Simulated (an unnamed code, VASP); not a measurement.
# ZrAs2: VASP beside the unnamed code, part 2 of 2

Wanted: the spread between two codes on one cell, functional and k mesh. The cell is taken from a series of runs on this material, whose earlier steps may have relaxed, scaled, displaced or heated it; both programs get it as it stands.

VASP 6.6.1 and the unnamed code.

So far: Set-up; VASP: relaxation of cell and atoms, BLYP with D3(BJ).

## Step 3: unnamed code: relaxation of cell and atoms, BLYP with D3(BJ)

Level of this step: the unnamed code beside VASP: Kohn-Sham DFT, plane waves, BLYP with D3(BJ) (unnamed code).

The unnamed code runs on its default PAW (the set named soft_2) files.

The same cell, functional (in two slightly different forms), mesh and smearing now go to the unnamed code, which takes its cutoff from its data sets.

Input file input.yaml:

```yaml
crystal:
  lattice:
    - [6.801, 0.0, 0.0]
    - [0.0, 3.689, 0.0]
    - [0.0, 0.0, 9.027]
  atoms:
    - { symbol: Zr, position: [0.775, 0.75, 0.841] }
    - { symbol: Zr, position: [0.225, 0.25, 0.159] }
    - { symbol: Zr, position: [0.725, 0.25, 0.341] }
    - { symbol: Zr, position: [0.275, 0.75, 0.659] }
    - { symbol: As, position: [0.919, 0.75, 0.148] }
    - { symbol: As, position: [0.081, 0.25, 0.852] }
    - { symbol: As, position: [0.581, 0.25, 0.648] }
    - { symbol: As, position: [0.419, 0.75, 0.352] }
    - { symbol: As, position: [0.878, 0.75, 0.541] }
    - { symbol: As, position: [0.122, 0.25, 0.459] }
    - { symbol: As, position: [0.622, 0.25, 0.041] }
    - { symbol: As, position: [0.378, 0.75, 0.959] }
kpoints:
  mp_grid: { grid: [6, 8, 4] }
hamiltonian:
  xc: blyp
  dispersion: d3bj
scf:
  occupations: { method: gaussian, width: 0.1 }
output:
  forces: true
  stress: true
  eigenvalues: true
relax:
  adjacent_minimum: "off"
  f_tol: 0.005
  max_steps: 60
  cell: { stress_tol: 0.03 }
```

Command:

```
$ dft run input.yaml --threads 8 --pin off --max-ram 16384MiB --backend cpu --events-out ev --progress --plain --runs-dir out
```

Numbers of over 12 decimals in the logs are rounded to 6 here.

Log:

```text
Engine: dft, aarch64-unknown-linux-gnu
Pseudopotentials: kind: paw
Pseudopotential: Zr, paw, valence charge 12, recommended cutoff 420 eV (normal), Zr.paw
Pseudopotential: As, paw, valence charge 15, recommended cutoff 420 eV (normal), As.paw
Functional definition: BLYP
  parameter beta = 0.0042
  parameter a = 0.04918
  parameter b = 0.132
  parameter c = 0.2533
  parameter d = 0.349
  exchange = b88_x(beta = beta)
  correlation = lyp_c(a = a, b = b, c = c, d = d)
Crystal: 12 atoms, lattice volume = 226.477 Å³
Basis set: ecut = 420 eV, 4413 PW (Γ), exchange–correlation on 96×50×128 points (8 copies of the dense FFT grid, shifted against one another)
Bands: 101, of which v1, the nominal top of the filled ones, is band 84 counted from 1 (83 counted from 0)
Symmetry: 8 space group operations
Space group: Pnma (ITA 62), of the structure as read, at distance tolerance 6.1e-5 Å
k-points: 60 of 192
Non-local potential: Zr, projectors of the file, l = 0: 3, l = 1: 2, l = 2: 2, l = 3: 2
Non-local potential: As, projectors of the file, l = 0: 2, l = 1: 2, l = 2: 3, l = 3: 1
PAW form: soft (Blöchl's): semilocal exchange-correlation on the pseudo side does not see the compensation charge
PAW frozen core: Zr, regenerated for the run's functional, and the local potential with it (the file was generated under x = pbe(κ = 0.804, μ = 0.219515), c = pbe(β = 0.066725))
PAW frozen core: As, regenerated for the run's functional, and the local potential with it (the file was generated under x = pbe(κ = 0.804, μ = 0.219515), c = pbe(β = 0.066725))
PAW one-centre angular grid: Zr, 590 points (default); XC on 64 Gauss nodes
PAW one-centre angular grid: As, 590 points (default); XC on 64 Gauss nodes
Initial density: superposition of atomic densities (neutral atoms: chi_scale 0, normalization atom), corrected by the library's trained network
Initial wavefunctions: pseudopotential atomic-orbital guess
Functional: x = b88, c = lyp
SCF iter   1: F=—  HF=-55743.251552 eV  |F-HF|=—  |Δ(HF+E_count)|=         —  Δρ=1.09e-2  dr2=3.16e-1  ethr=1.77e-3  ⟨swp⟩=5.6  Hψ=21656  notcnv=0
preconditioner: auto → Kerker (q_TF=auto, 2.596 Å⁻¹)  [metal: Δε(μ)=0.004 eV  Ē_g=7.703 eV  σ=0.100 eV  W_gap=0.02  n_scr=64 (ndim 8)  ℏωp=18.5 eV  f_vac=0.000  D(μ)=1.81/eV (n_scr^D=8)]
SCF iter   2: F=—  HF=-55743.192773 eV  |F-HF|=—  |Δ(HF+E_count)|=   5.88e-2  Δρ=6.12e-3  dr2=9.58e-2  ethr=1.88e-4  ⟨swp⟩=1.0  Hψ=7020  notcnv=0
SCF iter   3: F=—  HF=-55743.171872 eV  |F-HF|=—  |Δ(HF+E_count)|=   2.09e-2  Δρ=1.91e-3  dr2=1.23e-2  ethr=5.70e-5  ⟨swp⟩=2.1  Hψ=9153  notcnv=0
SCF iter   4: F=—  HF=-55743.166119 eV  |F-HF|=—  |Δ(HF+E_count)|=   5.75e-3  Δρ=8.00e-4  dr2=1.65e-3  ethr=7.30e-6  ⟨swp⟩=2.0  Hψ=10278  notcnv=0
SCF iter   5: F=—  HF=-55743.165937 eV  |F-HF|=—  |Δ(HF+E_count)|=   1.82e-4  Δρ=1.97e-4  dr2=9.63e-5  ethr=9.80e-7  ⟨swp⟩=2.9  Hψ=9934  notcnv=0
SCF iter   6: F=—  HF=-55743.165900 eV  |F-HF|=—  |Δ(HF+E_count)|=   3.68e-5  Δρ=6.90e-5  dr2=1.60e-5  ethr=5.73e-8  ⟨swp⟩=2.0  Hψ=10288  notcnv=0  defer=9
SCF iter   7: F=—  HF=-55743.165896 eV  |F-HF|=—  |Δ(HF+E_count)|=   4.41e-6  Δρ=3.80e-5  dr2=4.34e-6  ethr=9.51e-9  ⟨swp⟩=2.0  Hψ=10279  notcnv=0  defer=9
SCF iter   8: F=—  HF=-55743.165897 eV  |F-HF|=—  |Δ(HF+E_count)|=   9.01e-7  Δρ=1.00e-5  dr2=2.88e-7  ethr=2.59e-9  ⟨swp⟩=2.0  Hψ=10279  notcnv=0  defer=9
SCF iter   9: F=-55743.165897 eV  HF=-55743.165897 eV  |F-HF|=1.34e-8  |Δ(HF+E_count)|=   1.81e-8  Δρ=2.49e-6  dr2=2.50e-8  ethr=5.95e-11  ⟨swp⟩=8.9  Hψ=27173  notcnv=0
SCF 1 converged in 9 iterations: F = -55743.165897 eV  dr2 = 2.50e-8
  greatest PAW one-centre occupation: 1.000 electrons in one spin orbital (limit 2), on the As atom at site 11 (counted from 0), in its partial waves of l = 2
relax step   1: F+E_penalty+E_count = -55743.16589682 eV  Δ(F+E_penalty+E_count) = +0.000e0 eV  max|allowed force component| = 3.750e-1 eV/Å  Δτ_max = 0.0000 Å  P = -0.949 GPa  Ω = 226.477 Å³  (9 SCF iters, dr2 threshold 1.00e-7 eV, accepted)
Crystal: 12 atoms, lattice volume = 221.315 Å³
Basis set: ecut = 420 eV, 4319 PW (Γ), exchange–correlation on 96×50×128 points (8 copies of the dense FFT grid, shifted against one another)
Initial density: handed on by an earlier stage of this run
Initial wavefunctions: those handed on with the density
iter 1 solved again at ethr=7.34e-5 eV; its pass at ethr=3.10e-3 eV (dr2=1.23e-1 eV) is discarded
SCF iter   1: F=—  HF=-55743.099659 eV  |F-HF|=—  |Δ(HF+E_count)|=         —  Δρ=5.66e-3  dr2=1.28e-1  ethr=7.34e-5  ⟨swp⟩=1.0  Hψ=26500  notcnv=0
preconditioner: auto → Kerker (q_TF=auto, 2.606 Å⁻¹)  [metal: Δε(μ)=0.019 eV  Ē_g=7.765 eV  σ=0.100 eV  W_gap=0.10  n_scr=64 (ndim 8)  ℏωp=18.7 eV  f_vac=0.000  D(μ)=1.72/eV (n_scr^D=8)]
SCF iter   2: F=—  HF=-55743.080123 eV  |F-HF|=—  |Δ(HF+E_count)|=   1.95e-2  Δρ=3.45e-3  dr2=5.23e-2  ethr=7.34e-5  ⟨swp⟩=1.1  Hψ=6095  notcnv=0
[...]
SCF iter   2: F=—  HF=-55743.205969 eV  |F-HF|=—  |Δ(HF+E_count)|=   7.68e-5  Δρ=5.73e-6  dr2=2.18e-8  ethr=1.88e-11  ⟨swp⟩=2.2  Hψ=11161  notcnv=0
SCF iter   3: F=—  HF=-55743.205969 eV  |F-HF|=—  |Δ(HF+E_count)|=   2.63e-8  Δρ=2.45e-6  dr2=3.84e-9  ethr=1.30e-11  ⟨swp⟩=2.0  Hψ=7740  notcnv=0
SCF iter   4: F=—  HF=-55743.205969 eV  |F-HF|=—  |Δ(HF+E_count)|=   3.44e-9  Δρ=2.69e-7  dr2=1.15e-10  ethr=2.29e-12  ⟨swp⟩=3.0  Hψ=10824  notcnv=0
SCF iter   5: F=-55743.205969 eV  HF=-55743.205969 eV  |F-HF|=2.91e-11  |Δ(HF+E_count)|=  7.28e-12  Δρ=5.74e-8  dr2=6.66e-12  ethr=1.00e-12  ⟨swp⟩=4.4  Hψ=18266  notcnv=0
SCF 6 converged in 5 iterations: F = -55743.205969 eV  dr2 = 6.66e-12
relax step   6: F+E_penalty+E_count = -55743.20596943 eV  Δ(F+E_penalty+E_count) = +4.556e-4 eV  max|allowed force component| = 8.590e-4 eV/Å  Δτ_max = 0.0000 Å  P = -0.002 GPa  Ω = 224.606 Å³  stress off target by 2.31e-2 GPa  SCF on the basis re-selected at this cell (its energy is not comparable with the rows above)  (5 SCF iters)
basis re-selected at this cell: Δ(F+E_penalty+E_count) = +4.556e-4 eV, ΔP = -0.001 GPa vs the last step (what re-selecting the basis moved, of the pressure what is left beyond the Pulay correction that the steps carried, after the strain that the cell walked since its last selection, with what the two solves' SCF thresholds leave and, on support functions, any second-order correction that the steps lacked; it is no m [...]
SCF converged after 5 iterations
Free energy (F): -55743.205969 eV
Harris-Foulkes:  -55743.205969 eV  (|F-HF|=2.91e-11)
Internal energy: -55743.196816 eV  (E = F + TS)
E sigma→0 (E₀):  -55743.201393 eV
Entropy (-TS):   -0.009153 eV (-0.763 meV/atom)
Fermi energy:    15.046585 eV
--- Per-component energies (eV) ---
  E_band       = -1691.766634
  E_kinetic    = 2187.727832
  E_local      = -14229.092557  (includes V_loc(G=0)·N_el)
  E_nonlocal   = -5064.871174
  E_hartree    = 7630.536341
  E_xc         = -1273.284399
  E_vxc        = -1386.713292  (∫ρ·V_xc dr)
  E_paw        = -26657.908649  (= ΣΔE_a)
  E_vpaw       = 1540.109293  (= ΣTr[D̂ρ^β])
  E_aug_tail   = 0.000176  (compensation charges beyond the density's cutoff)
  E_ewald      = -18323.057059
  E_disp       = -15.135875  (pairwise vdW)
  E_core_change = 1.888547  (= ΣΔE_core)
  E_smearing   = -0.009153  (= −TS)
  E_closure    = -0.000000  (closes the sum)
  Σ components = -55743.205969   (vs F -55743.205969, Δ=0.00e0)
--- Forces (eV/Å), atoms counted from 1 ---
  atom   1  Zr    -0.00085903     0.00000000     0.00020253
  atom   2  Zr     0.00085903    -0.00000000    -0.00020253
  atom   3  Zr     0.00085903    -0.00000000     0.00020253
  atom   4  Zr    -0.00085903     0.00000000    -0.00020253
  atom   5  As     0.00043875    -0.00000000     0.00002158
  atom   6  As    -0.00043875     0.00000000    -0.00002158
  atom   7  As    -0.00043875     0.00000000     0.00002158
  atom   8  As     0.00043875    -0.00000000    -0.00002158
  atom   9  As     0.00076452    -0.00000000    -0.00080663
  atom  10  As    -0.00076452     0.00000000     0.00080663
  atom  11  As    -0.00076452     0.00000000    -0.00080663
  atom  12  As     0.00076452    -0.00000000     0.00080663
  max |Σ_I F_I| component: 1.21e-17 eV/Å
--- Stress (GPa, compression-positive) ---
        0.010568       0.000000       0.000000
        0.000000       0.005038      -0.000000
        0.000000      -0.000000      -0.023100
  P = ⅓ Tr σ = -0.0025 GPa (-0.025 kbar)
--- Band table (eV; the first three rows and the last of 60) ---
  k-point 0: bands = [... 80 lower, 13.5622, 14.0749, 14.5610, 14.7139, 15.0318, 15.6289, 15.8688, 15.9176, ... 13 higher]
  k-point 1: bands = [... 80 lower, 13.7326, 13.8492, 14.5447, 14.7856, 15.2363, 15.7584, 15.7650, 15.9735, ... 13 higher]
  k-point 2: bands = [... 80 lower, 13.5555, 13.5555, 14.8523, 14.8523, 15.2965, 15.2965, 16.0525, 16.0525, ... 13 higher]
  k-point 59: bands = [... 80 lower, 13.1574, 13.1574, 13.1574, 13.1574, 16.8080, 16.8080, 16.8080, 16.8080, ... 13 higher]
--- Relaxed structure (5 steps of the walk, 3 accepted, 1 SCFs on fresh bases) ---
  F+E_penalty+E_count = -55743.20596943 eV   max|allowed force component| = 8.590e-4 eV/Å   (the final SCF, on the basis selected at the relaxed cell)
  cell:  # Å, volume = 224.6064 Å³
    - [6.778140, 0.0, 0.0]
    - [0.0, 3.679987, 0.0]
    - [0.0, 0.0, 9.004620]
  atoms:
    - { symbol: Zr, position: [0.773480, 0.75, 0.838690] }
    - { symbol: Zr, position: [0.226520, 0.25, 0.161310] }
    - { symbol: Zr, position: [0.726520, 0.25, 0.338690] }
    - { symbol: Zr, position: [0.273480, 0.75, 0.661310] }
    - { symbol: As, position: [0.918374, 0.75, 0.148680] }
    - { symbol: As, position: [0.081626, 0.25, 0.851320] }
    - { symbol: As, position: [0.581626, 0.25, 0.648680] }
    - { symbol: As, position: [0.418374, 0.75, 0.351320] }
    - { symbol: As, position: [0.880045, 0.75, 0.542763] }
    - { symbol: As, position: [0.119955, 0.25, 0.457237] }
    - { symbol: As, position: [0.619955, 0.25, 0.042763] }
    - { symbol: As, position: [0.380045, 0.75, 0.957237] }
```

It took 87 s on 8 threads of Arm Neoverse V2, shared host; peak memory 2 GiB.

In the SCF lines HF is the Harris–Foulkes energy and dr2 the Hartree energy of the density residual, in eV; the loop may stop once dr2 is under the threshold and the program's other checks hold. Hψ counts applications of the Hamiltonian.

## Step 4: Comparison

Known differences besides the potentials themselves: the data sets hold 168 valence electrons in the unnamed code (on its default PAW (the set named soft_2) files) and 88 in VASP; the cutoff is 420 eV in the unnamed code and 500 eV in VASP; the unnamed code makes its cores anew for this functional, VASP keeps those of its PBE data sets; VASP's log shows a relativistic correction to its local exchange, the unnamed code's none; the unnamed code adds a Pulay correction to the stress that steers its cell, VASP none. Total energies have different zeros and are not compared.

The two programs side by side:

```
                                         quantity  unnamed   VASP  difference
                                      volume (Å³)  224.61  225.65     -0.46 %
edge a after relaxation, in the typed setting (Å)   6.778   6.789     -0.16 %
edge b after relaxation, in the typed setting (Å)   3.680   3.686     -0.17 %
edge c after relaxation, in the typed setting (Å)   9.005   9.016     -0.13 %
```

## Step 5: Results

* difference in volume (relaxation of cell and atoms, BLYP with D3(BJ)): -0.46 %

In words: The difference in volume is -0.46 % (relaxation of cell and atoms, BLYP with D3(BJ)), within the 1.2 % picked in this series as the mark of a large difference, as far as the stopping tolerances let one tell. The data sets hold unlike numbers of valence electrons (168 in the unnamed code and 88 in VASP), so part of the differences may come from the potentials. Such differences can come from data sets, numerical settings and the points named under the comparisons, not from the functional's error against experiment.

[Lines on the potential files, build, host, timing and source positions are cut from VASP's logs without a mark.]

[Logs are printed without paths, hosts, clocks, repeated set-up lines and the standing remarks that a program may print on its own settings, such as how far it seeks lower states.]

[Hosts, paths, dates, database ids (printed as entryN), source tags and the programs' standing remarks are cut or masked in the printed files.]

[VASP runs that did not converge can be left out without a line of their own.]
